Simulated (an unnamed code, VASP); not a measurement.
## NbRh in two plane-wave programs

One calculation is typed for both programs; each brings its own data sets and cutoff. How far apart do they land? The structure shown is the end of the VASP relaxation below.

Program: the unnamed code. Level of theory: plane waves, with VASP 6.6.1 beside it; single point at PBEsol with D3(BJ) and band structure at PBEsol with D3(BJ). Results are calculated unless marked as measured.

### 1. Set-up

The cell holds 12 atoms: 6 Nb and 6 Rh. Its edges and angles: a = 2.813 Å, b = 4.808 Å, c = 26.275 Å, α = 90.0°, β = 90.0°, γ = 90.0°. It derives from NbRh. The (1 0 0) slab of NbRh, cut from the database cell (so at first; earlier steps may have moved the atoms). Vacuum lies along c.

Coordinates:

```xyz
12
Lattice="2.8130 0.0000 0.0000 0.0000 4.8080 0.0000 0.0000 0.0000 26.2750" Properties=species:S:1:pos:R:3
Nb    0.0000    0.8751    7.5000
Nb    0.0000    3.9329    9.7550
Nb    0.0000    0.8751   12.0100
Nb    0.0000    3.8346   14.2135
Nb    0.0000    0.9329   16.4323
Nb    0.0000    3.6807   18.7508
Rh    1.4065    3.2310    7.5000
Rh    1.4065    1.5770    9.7550
Rh    1.4065    3.2310   12.0100
Rh    1.4065    1.4828   14.2630
Rh    1.4065    3.3085   16.5568
Rh    1.4065    1.3105   18.6177
```

### 2. VASP: relaxation, PBEsol with D3(BJ)

This run makes the geometry at which the two programs are then compared.

Lines of VASP's logs that name or quote its potential files are left out.

INCAR

```
SYSTEM = NbRh
PREC = Normal
ENCUT = 300
EDIFF = 1E-05
NELM = 120
ISMEAR = 1
SIGMA = 0.05
LREAL = .FALSE.
ALGO = Fast
GGA = PS
IVDW = 12
NBANDS = 104
LORBIT = 11
LWAVE = .FALSE.
LCHARG = .FALSE.
KPAR = 2
IBRION = 2
NSW = 40
ISIF = 2
EDIFFG = -0.03
POTIM = 0.4
MAXMIX = 40
IDIPOL = 3
LDIPOL = .TRUE.
DIPOL = 0.5 0.5 0.5
```

POSCAR

```
NbRh
1.0
    2.8130000000      0.0000000000      0.0000000000
    0.0000000000      4.8080000000      0.0000000000
    0.0000000000      0.0000000000     26.2750000000
Nb Rh
6 6
Selective dynamics
Direct
    0.0000000000      0.1820000000      0.2854424400  F F F
    0.0000000000      0.8180000000      0.3712654600  F F F
    0.0000000000      0.1820000000      0.4570884900  F F F
    0.0000000000      0.8180000000      0.5429115100  T T T
    0.0000000000      0.1820000000      0.6287345400  T T T
    0.0000000000      0.8180000000      0.7145575600  T T T
    0.5000000000      0.6720000000      0.2854424400  F F F
    0.5000000000      0.3280000000      0.3712654600  F F F
    0.5000000000      0.6720000000      0.4570884900  F F F
    0.5000000000      0.3280000000      0.5429115100  T T T
    0.5000000000      0.6720000000      0.6287345400  T T T
    0.5000000000      0.3280000000      0.7145575600  T T T
```

KPOINTS

```
Automatic mesh
0
Gamma
7 4 1
0 0 0
```

The projector-augmented-wave data sets are Nb_sv and Rh_pv (PBE family, release 64).

Command:

```sh
mpirun -np 2 vasp_std
```

Numbers of over 12 decimals in the logs are rounded to 6 here.

The log of the run:

```text
[banner, memory and clock lines left out]
running    2 mpi-ranks, on    1 nodes
 distrk:  each k-point on    1 cores,    2 groups
 distr:  one band on    1 cores,    1 groups

 POSCAR found type information on POSCAR NbRh
 POSCAR found :  2 types and      12 ions
|                                                                             |
|               ----> ADVICE to this user running VASP <----                  |
|                                                                             |
|     You enforced a specific xc type in the INCAR file but a different       |
|     [... a line on the potential file left out ...]
|     I HOPE YOU KNOW WHAT YOU ARE DOING!                                     |
|                                                                             |

 LDA part: xc-table for (Slater+PW92), standard interpolation
 POSCAR, INCAR and KPOINTS ok, starting setup
 FFT: planning ... GRIDC
 FFT: planning ... GRID_SOFT
 FFT: planning ... GRID
 WAVECAR not read
 entering main loop
       N       E                     dE             d eps       ncg     rms          rms(c)
DAV:   1     0.151065786121E+04    0.15107E+04   -0.82331E+04  3056   0.112E+03
DAV:   2    -0.162352240030E+02   -0.15269E+04   -0.14814E+04  2832   0.462E+02
DAV:   3    -0.113575418615E+03   -0.97340E+02   -0.93917E+02  3824   0.973E+01
DAV:   4    -0.123388827856E+03   -0.98134E+01   -0.96751E+01  4512   0.238E+01
DAV:   5    -0.124073290902E+03   -0.68446E+00   -0.68195E+00  3600   0.591E+00    0.282E+01
RMM:   6    -0.148324594597E+03   -0.24251E+02   -0.50297E+01  3015   0.187E+01    0.290E+01
RMM:   7    -0.129227492778E+03    0.19097E+02   -0.18502E+01  2743   0.122E+01    0.235E+01
RMM:   8    -0.120682988797E+03    0.85445E+01   -0.70779E+00  2854   0.907E+00    0.121E+01
RMM:   9    -0.158557234636E+03   -0.37874E+02   -0.12338E+01  3396   0.628E+00    0.373E+01
RMM:  10    -0.115734785161E+03    0.42822E+02   -0.33307E+00  2816   0.496E+00    0.665E+00
RMM:  11    -0.115772305988E+03   -0.37521E-01   -0.20207E+00  3230   0.388E+00    0.603E+00
RMM:  12    -0.114999795603E+03    0.77251E+00   -0.31954E-01  3132   0.187E+00    0.353E+00
RMM:  13    -0.114951976048E+03    0.47820E-01   -0.20339E-01  3679   0.109E+00    0.296E+00
RMM:  14    -0.114916010692E+03    0.35965E-01   -0.22075E-01  3428   0.128E+00    0.198E+00
[...]
RMM:  20    -0.114862196338E+03   -0.95346E-04   -0.30914E-03  3874   0.132E-01    0.107E-01
RMM:  21    -0.114862335069E+03   -0.13873E-03   -0.16896E-03  3761   0.907E-02    0.621E-02
RMM:  22    -0.114862442591E+03   -0.10752E-03   -0.94588E-04  3518   0.705E-02    0.405E-02
RMM:  23    -0.114862549921E+03   -0.10733E-03   -0.55480E-04  3300   0.506E-02    0.237E-02
RMM:  24    -0.114862671420E+03   -0.12150E-03   -0.33560E-04  3059   0.395E-02    0.227E-02
RMM:  25    -0.114862789288E+03   -0.11787E-03   -0.21545E-04  3083   0.324E-02    0.201E-02
RMM:  26    -0.114862868963E+03   -0.79675E-04   -0.12983E-04  2662   0.251E-02    0.117E-02
RMM:  27    -0.114862937852E+03   -0.68889E-04   -0.85601E-05  2497   0.212E-02    0.785E-03
WARNING in EDDRMM: call to ZHEGV failed, returncode =   6  3     63
RMM:  28    -0.114863012597E+03   -0.74746E-04   -0.57718E-05  2255   0.184E-02    0.451E-03
RMM:  29    -0.114863080709E+03   -0.68111E-04   -0.33275E-05  1980   0.156E-02    0.281E-03
RMM:  30    -0.114863123792E+03   -0.43084E-04   -0.23568E-05  1873   0.133E-02    0.208E-03
RMM:  31    -0.114863154219E+03   -0.30427E-04   -0.17295E-05  1753   0.117E-02    0.194E-03
RMM:  32    -0.114863168485E+03   -0.14266E-04   -0.11818E-05  1635   0.101E-02    0.118E-03
RMM:  33    -0.114863173560E+03   -0.50752E-05   -0.90054E-06  1387   0.916E-03
   1 F= -.12161004E+03 E0= -.12160951E+03  d E =-.121610E+03
[...]
WARNING in EDDRMM: call to ZHEGV failed, returncode =   6  3     75
[...]
WARNING in EDDRMM: call to ZHEGV failed, returncode =   6  3     45
[... from here on, the cycles between the ionic steps are left out ...]
  28 F= -.12182499E+03 E0= -.12182424E+03  d E =-.230221E-02
  29 F= -.12182574E+03 E0= -.12182499E+03  d E =-.748459E-03
  30 F= -.12182614E+03 E0= -.12182539E+03  d E =-.115612E-02
  31 F= -.12182677E+03 E0= -.12182601E+03  d E =-.623255E-03
[...]
WARNING in EDDRMM: call to ZHEGV failed, returncode =   6  3     50
  32 F= -.12182693E+03 E0= -.12182618E+03  d E =-.790270E-03
[...]
WARNING in EDDRMM: call to ZHEGV failed, returncode =   6  3     67
  33 F= -.12182697E+03 E0= -.12182622E+03  d E =-.831379E-03
  34 F= -.12182701E+03 E0= -.12182625E+03  d E =-.862248E-03
  35 F= -.12182701E+03 E0= -.12182625E+03  d E =-.863132E-03
  36 F= -.12182701E+03 E0= -.12182625E+03  d E =-.867897E-03
  37 F= -.12182701E+03 E0= -.12182625E+03  d E =-.866360E-03
 curvature:  -3.35 expect dE=-0.606E-03 dE for cont linesearch -0.211E-04
 ZBRENT: accuracy reached
 trial: gam= 0.00000 g(F)=  0.181E-03 g(S)=  0.000E+00 ort =-0.903E-04 (trialstep = 0.245E+01)
 search vector abs. value=  0.181E-03
 bond charge predicted
       N       E                     dE             d eps       ncg     rms          rms(c)
DAV:   1    -0.115044058501E+03    0.27203E-02   -0.25314E-01  2752   0.301E+00    0.957E-02
RMM:   2    -0.115046082318E+03   -0.20238E-02   -0.21460E-02  2416   0.657E-01    0.720E-02
RMM:   3    -0.115046239297E+03   -0.15698E-03   -0.27287E-03  2880   0.225E-01    0.466E-02
RMM:   4    -0.115046291747E+03   -0.52450E-04   -0.56430E-04  3288   0.860E-02    0.534E-02
RMM:   5    -0.115046321754E+03   -0.30007E-04   -0.12358E-04  3035   0.364E-02    0.542E-02
RMM:   6    -0.115046326044E+03   -0.42901E-05   -0.49321E-05  2566   0.208E-02
  38 F= -.12182730E+03 E0= -.12182656E+03  d E =-.291460E-03
 trial-energy change:   -0.000291  1 .order   -0.000266   -0.000443   -0.000089
 step:   3.0651(harm=  3.0651)  dis= 0.00184  next Energy=  -121.827287 (dE=-0.277E-03)
 reached required accuracy - stopping structural energy minimisation
```

Hardware: 2 MPI ranks of AMD EPYC 7R43 (Zen 3), shared host.

Parts of OUTCAR (step 2):

```text
ion  position               nearest neighbor table
   1  0.000  0.182  0.285-   7 2.74   7 2.74   8 2.75   8 2.75   7 2.83   7 2.83   2 2.85
   2  0.000  0.818  0.371-   8 2.74   8 2.74   7 2.75   7 2.75   9 2.75   9 2.75   8 2.83   8 2.83
                             1 2.85   3 2.85
   3  0.000  0.182  0.457-   9 2.74   9 2.74  10 2.75  10 2.75   8 2.75   8 2.75   9 2.83   9 2.83
                             4 2.85   2 2.85
   4  0.000  0.818  0.543-  10 2.74  10 2.74   9 2.75   9 2.75  11 2.75  11 2.75  10 2.83  10 2.83
                             3 2.85   5 2.85
   5  0.000  0.182  0.629-  11 2.74  11 2.74  12 2.75  12 2.75  10 2.75  10 2.75  11 2.83  11 2.83
                             6 2.85   4 2.85
   6  0.000  0.818  0.715-  12 2.74  12 2.74  11 2.75  11 2.75  12 2.83  12 2.83   5 2.85
   7  0.500  0.672  0.285-   1 2.74   1 2.74   2 2.75   2 2.75   8 2.80   1 2.83   1 2.83
   8  0.500  0.328  0.371-   2 2.74   2 2.74   1 2.75   1 2.75   3 2.75   3 2.75   7 2.80   9 2.80
                             2 2.83   2 2.83
   9  0.500  0.672  0.457-   3 2.74   3 2.74   4 2.75   4 2.75   2 2.75   2 2.75  10 2.80   8 2.80
                             3 2.83   3 2.83
  10  0.500  0.328  0.543-   4 2.74   4 2.74   3 2.75   3 2.75   5 2.75   5 2.75   9 2.80  11 2.80
                             4 2.83   4 2.83
  11  0.500  0.672  0.629-   5 2.74   5 2.74   6 2.75   6 2.75   4 2.75   4 2.75  12 2.80  10 2.80
                             5 2.83   5 2.83
  12  0.500  0.328  0.715-   6 2.74   6 2.74   5 2.75   5 2.75  11 2.80   6 2.83   6 2.83

  LATTYP: Found a simple orthorhombic cell.
 ALAT       =     2.8130000000
 B/A-ratio  =     1.7092072520
 C/A-ratio  =     9.3405616779

 Subroutine GETGRP returns: Found  4 space group operations
 (whereof  4 operations were pure point group operations)

The static configuration has the point symmetry C_2h.

 Found     12 irreducible k-points:

   k-points           NKPTS =     12   k-points in BZ     NKDIM =     12   number of bands    NBANDS=    104

   dimension x,y,z NGX =    12 NGY =   20 NGZ =  112
   dimension x,y,z NGXF=    24 NGYF=   40 NGZF=  224

   ENCUT  =  300.0 eV  22.05 Ry    4.70 a.u.   3.97  6.79 37.11*2*pi/ulx,y,z

   NELECT =     168.0000    total number of electrons

 k-points in reciprocal lattice and weights: Automatic mesh
   0.00000000  0.00000000  0.00000000       0.036
   0.14285714  0.00000000  0.00000000       0.071
   0.28571429  0.00000000  0.00000000       0.071
   0.42857143  0.00000000  0.00000000       0.071
   0.00000000  0.25000000  0.00000000       0.071
   0.14285714  0.25000000  0.00000000       0.143
   0.28571429  0.25000000  0.00000000       0.143
   0.42857143  0.25000000  0.00000000       0.143
   0.00000000  0.50000000  0.00000000       0.036
   0.14285714  0.50000000  0.00000000       0.071
   0.28571429  0.50000000  0.00000000       0.071
   0.42857143  0.50000000  0.00000000       0.071

 Edisp (eV)   -6.78023

 dipolmoment           0.000000      0.000000     -0.012134 electrons x Angstroem

 average (electrostatic) potential at core
       1 -84.3638       2 -84.0620       3 -84.0070       4 -84.0506       5 -84.3004
       6 -84.5256       7 -77.6786       8 -78.0229       9 -78.0064      10 -78.1004
      11 -78.2222      12 -77.8394

 E-fermi :   4.1822

 k-point     1 :       0.0000    0.0000    0.0000
  band No.  band energies     occupation
    ...
     80       3.3120      2.00000
     81       3.4289      2.00000
     82       3.5090      2.00000
     83       3.6130      2.00000
     84       3.9097      2.00000
     85       4.2497     -0.06686
     86       4.4011     -0.00000
     87       4.5358     -0.00000
     88       4.7797     -0.00000
     89       4.8535     -0.00000
    ...

 k-point     2 :       0.1429    0.0000    0.0000
  band No.  band energies     occupation
    ...
     81       3.7931      2.00000
     82       3.9533      2.00000
     83       3.9761      2.00000
     84       4.0609      2.00321
     85       4.1944      0.60086
     86       4.2733     -0.02722
     87       4.5347     -0.00000
     88       4.6711     -0.00000
     89       4.7008     -0.00000
     90       4.8377     -0.00000
    ...

 k-point     3 :       0.2857    0.0000    0.0000
  band No.  band energies     occupation
    ...
     79       2.9609      2.00000
     80       3.2567      2.00000
     81       3.4813      2.00000
     82       3.5991      2.00000
     83       3.8647      2.00000
     84       4.3032     -0.00328
     85       4.3263     -0.00036
     86       4.3816     -0.00000
     87       4.5626     -0.00000
     88       4.8441     -0.00000
    ...

 Edisp (eV)   -6.78098

  Total     -11.22366   -11.12172    -5.08163     0.00000    -0.36343     0.00000
  in kB     -50.60206   -50.14246   -22.91063     0.00000    -1.63853     0.00000
  external pressure =      -41.22 kB  Pullay stress =        0.00 kB

  energy-cutoff  :      300.00
  volume of cell :      355.37
      direct lattice vectors                 reciprocal lattice vectors
     2.813000000  0.000000000  0.000000000     0.355492357  0.000000000  0.000000000
     0.000000000  4.808000000  0.000000000     0.000000000  0.207986689  0.000000000
     0.000000000  0.000000000 26.275000000     0.000000000  0.000000000  0.038058991

 POSITION                                       TOTAL-FORCE (eV/Angst)
 -----------------------------------------------------------------------------------
      0.00000      0.87506      7.50000         0.000000      0.155952      0.773163
      0.00000      3.93294      9.75500         0.000000     -0.285026     -0.160069
      0.00000      0.87506     12.01000         0.000000      0.184645     -0.109113
      0.00000      3.83463     14.21346         0.000000     -0.004026      0.002378
      0.00000      0.93292     16.43234         0.000000     -0.016923     -0.023777
      0.00000      3.68068     18.75078         0.000000     -0.005447      0.006079
      1.40650      3.23098      7.50000         0.000000      0.379103      0.333193
      1.40650      1.57702      9.75500         0.000000     -0.801246     -0.528078
      1.40650      3.23098     12.01000         0.000000      0.434653     -0.262061
      1.40650      1.48283     14.26304         0.000000     -0.017722     -0.008346
      1.40650      3.30849     16.55685         0.000000     -0.003535     -0.010891
      1.40650      1.31052     18.61771         0.000000     -0.020427     -0.012478
 -----------------------------------------------------------------------------------
    total drift:                                0.000000      0.021139     -0.013811

  FREE ENERGIE OF THE ION-ELECTRON SYSTEM (eV)
  ---------------------------------------------------
  free  energy   TOTEN  =      -121.8273014014 eV

  energy  without entropy=     -121.8250735590  energy(sigma->0) =     -121.82655879

 reached required accuracy - stopping structural energy minimisation

 vacuum level on the upper side and lower side of the slab         8.554         8.689

 total charge
# of ion       s       p       d       tot
------------------------------------------
    1        2.218   5.972   2.444  10.634
    2        2.216   6.016   2.451  10.684
    3        2.216   6.016   2.469  10.701
    4        2.216   6.016   2.467  10.699
    5        2.224   6.031   2.442  10.697
    6        2.220   5.979   2.430  10.629
    7        0.435   6.210   7.157  13.802
    8        0.456   6.317   7.136  13.909
    9        0.464   6.325   7.154  13.942
   10        0.472   6.326   7.168  13.966
   11        0.465   6.325   7.142  13.932
   12        0.456   6.228   7.164  13.848
--------------------------------------------------
tot         16.059  73.760  57.624 147.444

[... 3 further parts left out ...]
```

Dispersion corrections of this kind ignore metallic screening and tend to overbind metals. The run keeps the 2 symmetry operations of its start, so it cannot find a distortion of lower symmetry.

[end of part 1 of 3]

[Lines on the potential files, build, host, timing and source positions are cut from VASP's logs without a mark.]

[Logs are printed without paths, hosts, clocks, repeated set-up lines and the standing remarks that a program may print on its own settings, such as how far it seeks lower states.]

[Hosts, paths, dates, database ids (printed as entryN), source tags and the programs' standing remarks are cut or masked in the printed files.]
